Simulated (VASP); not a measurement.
# SrTl (P4/mmm) in VASP: further runs

The runs below take SrTl through single point, with r2SCAN.

Everything below comes from runs of VASP 6.6.1. Logs are shortened: lines on timing, memory, paths and dates and some standing lists are left out, and cuts for length are marked.

## Step 1: The cell of the first run

It takes space group P4/mmm (No. 123, tetragonal). Conventional cell: a = 4.032 Å, b = 4.032 Å, c = 4.133 Å, α = 90.00°, β = 90.00°, γ = 90.00°. Within 4.6 Å of Sr (site symmetry 4/mmm) lie 8 Tl at 3.52 Å and 6 Sr at 4.03 to 4.13 Å. Within 4.6 Å of Tl (site symmetry 4/mmm) lie 8 Sr at 3.52 Å and 6 Tl at 4.03 to 4.13 Å.

## Step 2: Single point, r2SCAN (strain +0.000 along x and y, +0.025 along z)

File POSCAR:

```
SrTl
1.0
    4.0320000000      0.0000000000      0.0000000000
    0.0000000000      4.0320000000      0.0000000000
    0.0000000000      0.0000000000      4.1328000000
Sr Tl
1 1
Direct
    0.0000000000      0.0000000000      0.0000000000
    0.5000000000      0.5000000000      0.5000000000
```

File INCAR.step1:

```
SYSTEM = SrTl
ALGO     = Normal         ! electronic algorithm
EDIFF    = 1E-4           ! SCF threshold, eV
ENCUT    = 520            ! plane-wave cutoff, eV
GGA      = PE             ! functional
ISMEAR   = 0              ! smearing method
LASPH    = .TRUE.         ! aspherical terms in the spheres
LCHARG   = .FALSE.        ! write CHGCAR
LREAL    = .FALSE.        ! projectors in reciprocal space
LWAVE    = .TRUE.         ! write WAVECAR
NBANDS   = 18             ! bands
NELM     = 80             ! most SCF steps
PREC     = Accurate       ! precision mode
SIGMA    = 0.15           ! smearing width, eV
```

File INCAR.step2:

```
SYSTEM = SrTl
ALGO     = Normal         ! electronic algorithm
EDIFF    = 1E-6           ! SCF threshold, eV
ENCUT    = 520            ! plane-wave cutoff, eV
ISIF     = 2              ! what is computed and relaxed
ISMEAR   = 0              ! smearing method
ISTART   = 1            
LASPH    = .TRUE.         ! aspherical terms in the spheres
LCHARG   = .FALSE.        ! write CHGCAR
LMIXTAU  = .TRUE.       
LREAL    = .FALSE.        ! projectors in reciprocal space
LWAVE    = .FALSE.        ! write WAVECAR
METAGGA  = R2SCAN         ! meta-GGA
NBANDS   = 18             ! bands
NELM     = 80             ! most SCF steps
PREC     = Accurate       ! precision mode
SIGMA    = 0.15           ! smearing width, eV
```

File KPOINTS:

```
k-points
0
G
  12 12 12
  0 0 0
```

Potentials or basis: VASP PAW PBE potentials, release 64 (Sr_sv, Tl_d).

Launch:

```sh
$ cat potpaw_PBE.64/Sr_sv/POTCAR potpaw_PBE.64/Tl_d/POTCAR > POTCAR
$ cp INCAR.step1 INCAR
$ mpirun -np 1 vasp_std > vasp.out
$ cp INCAR.step2 INCAR
$ mpirun -np 1 vasp_std > vasp.out
```

OUTCAR:

```text
SYSTEM = SrTl
   EDIFF = 1E-6
   ENCUT = 520
   ISIF = 2
   ISMEAR = 0
   ISTART = 1
   LASPH = .TRUE.
   LREAL = .FALSE.
   METAGGA = R2SCAN
   NELM = 80
   PREC = Accurate

 ion  position               nearest neighbor table
   1  0.000  0.000  0.000-   2 3.52   2 3.52   2 3.52   2 3.52   2 3.52   2 3.52   2 3.52   2 3.52

   2  0.500  0.500  0.500-   1 3.52   1 3.52   1 3.52   1 3.52   1 3.52   1 3.52   1 3.52   1 3.52

  LATTYP: Found a simple tetragonal cell.
 ALAT       =     4.0320000000
 C/A-ratio  =     1.0250000000

  Lattice vectors:

 A1 = (   4.0320000000,   0.0000000000,   0.0000000000)
 A2 = (   0.0000000000,   4.0320000000,   0.0000000000)
 A3 = (   0.0000000000,   0.0000000000,   4.1328000000)

Analysis of symmetry for initial positions (statically):
=====================================================================
 Subroutine PRICEL returns:
 Original cell was already a primitive cell.

 Routine SETGRP: Setting up the symmetry group for a
 simple tetragonal supercell.

 Subroutine GETGRP returns: Found 16 space group operations
 (whereof 16 operations were pure point group operations)
 out of a pool of 16 trial point group operations.

The static configuration has the point symmetry D_4h.

Analysis of symmetry for dynamics (positions and initial velocities):
=====================================================================
 Subroutine PRICEL returns:
 Original cell was already a primitive cell.

 Routine SETGRP: Setting up the symmetry group for a
 simple tetragonal supercell.

 Subroutine GETGRP returns: Found 16 space group operations
 (whereof 16 operations were pure point group operations)
 out of a pool of 16 trial point group operations.

The dynamic configuration has the point symmetry D_4h.

 Subroutine INISYM returns: Found 16 space group operations
 (whereof 16 operations are pure point group operations),
 and found     1 'primitive' translations

----------------------------------------------------------------------------------------

                                     Primitive cell

  volume of cell :      67.1870

  direct lattice vectors                    reciprocal lattice vectors
     4.032000000  0.000000000  0.000000000     0.248015873  0.000000000  0.000000000
     0.000000000  4.032000000  0.000000000     0.000000000  0.248015873  0.000000000
     0.000000000  0.000000000  4.132800000     0.000000000  0.000000000  0.241966705

  length of vectors
     4.032000000  4.032000000  4.132800000     0.248015873  0.248015873  0.241966705

  position of ions in fractional coordinates (direct lattice)
     0.000000000  0.000000000  0.000000000
     0.500000000  0.500000000  0.500000000

  ion indices of the primitive-cell ions
   primitive index   ion index
                 1           1
                 2           2

----------------------------------------------------------------------------------------

 KPOINTS: k-points

Automatic generation of k-mesh.
 Grid dimensions read from file:
 generate k-points for:   12   12   12

 Generating k-lattice:

  Cartesian coordinates                     Fractional coordinates (reciprocal lattice)
     0.020667989  0.000000000  0.000000000     0.083333333  0.000000000  0.000000000
     0.000000000  0.020667989  0.000000000     0.000000000  0.083333333  0.000000000
     0.000000000  0.000000000  0.020163892     0.000000000  0.000000000  0.083333333

  Length of vectors
     0.020667989  0.020667989  0.020163892

  Shift w.r.t. Gamma in fractional coordinates (k-lattice)
     0.000000000  0.000000000  0.000000000

 Subroutine IBZKPT returns following result:
 ===========================================

 Found    196 irreducible k-points:

 Following reciprocal coordinates:
            Coordinates               Weight
  0.000000  0.000000  0.000000      1.000000
  0.083333  0.000000  0.000000      4.000000
  0.166667  0.000000  0.000000      4.000000
  0.250000  0.000000  0.000000      4.000000
  0.333333  0.000000  0.000000      4.000000
  0.416667  0.000000  0.000000      4.000000
[... 16 lines left out ...]
  0.333333  0.333333  0.000000      4.000000
  0.416667  0.333333  0.000000      8.000000
 [... further k-points ...]
   k-points           NKPTS =    196   k-points in BZ     NKDIM =    196   number of bands    NBANDS=     18
   number of dos      NEDOS =    301   number of ions     NIONS =      2
   total plane-waves  NPLWV =  28800
   dimension x,y,z NGX =    30 NGY =   30 NGZ =   32
   dimension x,y,z NGXF=    60 NGYF=   60 NGZF=   64
   ions per type =               1   1
   NGX,Y,Z   is equivalent  to a cutoff of  12.37, 12.37, 12.87 a.u.
   NGXF,Y,Z  is equivalent  to a cutoff of  24.74, 24.74, 25.74 a.u.
 SYSTEM =  SrTl
   PREC   = accura    normal or accurate (medium, high low for compatibility)
   ISTART =      1    job   : 0-new  1-cont  2-samecut
   ICHARG =      0    charge: 1-file 2-atom 10-const
   ISPIN  =      1    spin polarized calculation?
   LNONCOLLINEAR =      F non collinear calculations
   LSORBIT =      F    spin-orbit coupling
   LASPH  =      T    aspherical Exc in radial PAW
   ENCUT  =  520.0 eV  38.22 Ry    6.18 a.u.   7.50  7.50  7.68*2*pi/ulx,y,z
   NELM   =     80;   NELMIN=  2; NELMDL=  0     # of ELM steps
   EDIFF  = 0.1E-05   stopping-criterion for ELM
   LREAL  =      F    real-space projection
   EDIFFG = 0.1E-04   stopping-criterion for IOM
   NSW    =      0    number of steps for IOM
   IBRION =     -1    ionic relax: 0-MD 1-quasi-New 2-CG
   NFREE  =      0    steps in history (QN), initial steepest desc. (CG)
   ISIF   =      2    stress and relaxation
   ISYM   =      2    0-nonsym 1-usesym 2-fastsym
   POTIM  = 0.5000    time-step for ionic-motion
   TEBEG  =    0.0;   TEEND  =   0.0 temperature during run
   PSTRESS=    0.0 pullay stress
   NELECT =      23.0000    total number of electrons
   NUPDOWN=      -1.0000    fix difference up-down
   EMIN   =  10.00;   EMAX   =-10.00  energy-range for DOS
   EFERMI =   0.00;   METHOD = LEGACY
   ISMEAR =     0;   SIGMA  =   0.15  broadening in eV -4-tet -1-fermi 0-gaus
   EFERMI_NEDOS =   21; number of points for ismear=-14 and -15
   IALGO  =     38    algorithm
   IMIX   =      4    mixing-type and parameters
     AMIX     =   0.40;   BMIX     =  1.00
     AMIX_MAG =   1.60;   BMIX_MAG =  1.00
  volume/ion in A,a.u.               =      33.59       226.70
  Fermi-wavevector in a.u.,A,eV,Ry     =   1.145220  2.164152 17.844437  1.311529
  Thomas-Fermi vector in A             =   2.281909
   LORBIT       =      0    0 simple, 1 ext, 2 COOP (PROOUT), +10 PAW based schemes
   METAGGA = R2SCAN    functional components
   LHFCALC =     F    Hartree Fock is set to
   AEXX    =    0.0000 exact exchange contribution
   IVDW    =     0    specifies the selected vdW correction
   LEPSILON=     F    determine dielectric tensor
   LRPA    =     F    only Hartree local field effects (RPA)
 non-spin polarized calculation
 Gauss-broadening in eV      SIGMA  =   0.15
  energy-cutoff  :      520.00
  volume of cell :       67.19
 maximum number of plane-waves:      1836
 NGX is ok and might be reduce to    30
   NGX = 15   NGY = 15   NGZ = 15

 number of electron      23.0000001 magnetization

 Free energy of the ion-electron system (eV)
  ---------------------------------------------------
  ext. energy  EPLUGINS =         0.00000000
  ---------------------------------------------------
  free energy    TOTEN  =       -69.32002412 eV

  energy without entropy =      -69.30502397  energy(sigma->0) =      -69.31252405

 E-fermi :   4.3004     XC(G=0):  -9.7980

 val. band max:        4.2852181386   @ k =   0.3333   0.2500   0.1667
 cond. band min:       4.3027761466   @ k =   0.0000   0.0000   0.1667
 fundamental gap:      0.0175580080
 Fermi energy:         4.3004418242

 k-point     1 :       0.0000    0.0000    0.0000
  band No.  band energies     occupation
      1     -33.0669      2.00000
      2     -14.4066      2.00000
      3     -14.3944      2.00000
      4     -14.3944      2.00000
      5      -7.6387      2.00000
      6      -7.6246      2.00000
[... 10 lines left out ...]
     17       9.6235      0.00000
     18       9.6235      0.00000

 k-point     2 :       0.0833    0.0000    0.0000
  band No.  band energies     occupation
      1     -33.0662      2.00000
      2     -14.4093      2.00000
      3     -14.4057      2.00000
      4     -14.3935      2.00000
      5      -7.6317      2.00000
      6      -7.6189      2.00000
[... 10 lines left out ...]
     17       9.7658      0.00000
     18       9.8387      0.00000

 k-point     3 :       0.1667    0.0000    0.0000
  band No.  band energies     occupation
      1     -33.0642      2.00000
      2     -14.4498      2.00000
      3     -14.4031      2.00000
      4     -14.3909      2.00000
      5      -7.6251      2.00000
      6      -7.5907      2.00000
[... 10 lines left out ...]
     17      10.1481      0.00000
     18      10.2967      0.00000

 k-point     4 :       0.2500    0.0000    0.0000
  band No.  band energies     occupation
      1     -33.0614      2.00000
      2     -14.5042      2.00000
      3     -14.3995      2.00000
      4     -14.3873      2.00000
      5      -7.6201      2.00000
      6      -7.5484      2.00000
[... 375 lines left out ...]
      4     -14.3797      2.00000
      5      -7.5861      2.00000
      6      -7.5614      2.00000
[... 10 lines left out ...]
     17      10.2545      0.00000
     18      11.2411      0.00000

 k-point    23 :       0.3333    0.3333    0.0000
  band No.  band energies     occupation
      1     -33.0508      2.00000
      2     -14.5349      2.00000
      3     -14.5229      2.00000
      4     -14.3790      2.00000
      5      -7.5907      2.00000
      6      -7.5555      2.00000
[... 10 lines left out ...]
     17       9.8309      0.00000
     18      11.0349      0.00000

 k-point    24 :       0.4167    0.3333    0.0000
  band No.  band energies     occupation
      1     -33.0489      2.00000
      2     -14.5638      2.00000
      3     -14.5216      2.00000
      4     -14.3749      2.00000
      5      -7.6054      2.00000
      6      -7.5611      2.00000
[... 10 lines left out ...]
     17      10.1621      0.00000
     18      10.5690      0.00000

 [... further k-points ...]

------------------------ aborting loop because EDIFF is reached ----------------------------------------

  FORCE on cell =-STRESS in cart. coord.  units (eV):
  Direction    XX          YY          ZZ          XY          YZ          ZX
  --------------------------------------------------------------------------------------
  -------------------------------------------------------------------------------------
  Total        0.0614496      0.0614496     -0.1526256      0.0000000      0.0000000     -0.0000000
  in kB        1.4653587      1.4653587     -3.6395903      0.0000000      0.0000000     -0.0000000
  external PRESSURE =      -0.2362909 kB  Pullay stress =       0.0000000 kB

 VOLUME and BASIS-vectors are now :
 -----------------------------------------------------------------------------
  energy-cutoff  :      520.00
  volume of cell :       67.19
      direct lattice vectors                 reciprocal lattice vectors
     4.032000000  0.000000000  0.000000000     0.248015873  0.000000000  0.000000000
     0.000000000  4.032000000  0.000000000     0.000000000  0.248015873  0.000000000
     0.000000000  0.000000000  4.132800000     0.000000000  0.000000000  0.241966705

 POSITION                                       TOTAL-FORCE (eV/Angst)
 -----------------------------------------------------------------------------------
      0.00000      0.00000      0.00000         0.000000      0.000000      0.000000
      2.01600      2.01600      2.06640         0.000000      0.000000      0.000000
 -----------------------------------------------------------------------------------
    total drift:                                0.000000      0.000000      0.000000

  FREE ENERGIE OF THE ION-ELECTRON SYSTEM (eV)
  ---------------------------------------------------
  free  energy   TOTEN  =       -69.3200241242 eV

  energy  without entropy=      -69.3050239733  energy(sigma->0) =      -69.31252405
```

Run time: 5 min. Hardware: 1 thread of Intel Xeon 6975P-C (Granite Rapids), shared host; peak memory 0.38 GiB.

What came out:

| Item | Value |
| --- | --- |
| Free energy | -69.3200 eV |
| Pressure | 0.0 GPa |
| Band gap on the k mesh | zero (an odd number of electrons rules out a gap without spin polarisation) |

Stress tensor (GPa, compression positive):
```
 0.15  0.00  0.00
 0.00  0.15  0.00
 0.00  0.00 -0.36
```

Caveat: the cell differs from its parent crystal (strain +0.000 along x and y, +0.025 along z); the PAW data sets were made with another functional, which shifts forces and pressure a little; spin-orbit coupling is left out, which moves the levels of the heavy elements.

## Step 3: Single point, r2SCAN (strain +0.025 along x and y, -0.025 along z)

File POSCAR:

```
SrTl
1.0
    4.1328000000      0.0000000000      0.0000000000
    0.0000000000      4.1328000000      0.0000000000
    0.0000000000      0.0000000000      3.9312000000
Sr Tl
1 1
Direct
    0.0000000000      0.0000000000      0.0000000000
    0.5000000000      0.5000000000      0.5000000000
```

File INCAR.step1:

```
SYSTEM = SrTl
PREC = Accurate
ENCUT = 520
ISMEAR = 0
SIGMA = 0.15
LREAL = .FALSE.
LASPH = .TRUE.
NELM = 60
NBANDS = 18
GGA = PE
ALGO = Normal
EDIFF = 1E-4
LWAVE = .TRUE.
LCHARG = .FALSE.
```

File INCAR.step2:

```
SYSTEM = SrTl
PREC = Accurate
ENCUT = 520
EDIFF = 1E-7
ISMEAR = 0
SIGMA = 0.15
LREAL = .FALSE.
LASPH = .TRUE.
NELM = 60
ALGO = Normal
ISIF = 2
LWAVE = .FALSE.
LCHARG = .FALSE.
METAGGA = R2SCAN
LMIXTAU = .TRUE.
NBANDS = 18
ISTART = 1
```

File KPOINTS:

```
regular mesh
0
G
  12 12 12
  0 0 0
```

Potentials or basis: VASP PAW PBE potentials, release 64 (Sr_sv, Tl_d).

Launch:

```sh
$ cat potpaw_PBE.64/Sr_sv/POTCAR potpaw_PBE.64/Tl_d/POTCAR > POTCAR
$ cp INCAR.step1 INCAR
$ mpirun -np 1 vasp_std > vasp.out
$ cp INCAR.step2 INCAR
$ mpirun -np 1 vasp_std > vasp.out
```

Wall time 5.5 min (1 thread of Intel Xeon 6975P-C (Granite Rapids), shared host); peak memory 0.37 GiB.

Results (log left out):

* Free energy: -69.3138 eV
* Pressure: 0.0 GPa
* Band gap on the k mesh: zero (an odd number of electrons rules out a gap without spin polarisation)

Stress tensor (GPa, compression positive):
```
-0.38  0.00  0.00
 0.00 -0.38  0.00
 0.00  0.00  0.76
```

Levels at points of the mesh, in eV from the Fermi level:
```csv
k point,band 10,band 11,band 12,band 13,band 14,band 15
"(0.00, 0.00, 0.00)",-8.25,1.46,1.51,2.65,2.65,3.50
"(0.50, 0.00, 0.00)",-6.84,-3.04,1.49,1.90,2.22,5.46
"(0.50, 0.50, 0.00)",-6.42,-1.06,-1.06,1.14,4.26,4.26
"(0.00, 0.00, 0.50)",-6.57,-2.93,1.58,1.58,2.05,5.25
"(0.50, 0.00, 0.50)",-6.15,-1.03,-0.83,1.40,3.75,3.98
"(0.50, 0.50, 0.50)",-4.91,-1.53,-1.51,-1.51,4.68,4.68
```

Caveat: the cell differs from its parent crystal (strain +0.025 along x and y, -0.025 along z); the PAW data sets were made with another functional, which shifts forces and pressure a little; spin-orbit coupling is left out, which moves the levels of the heavy elements.
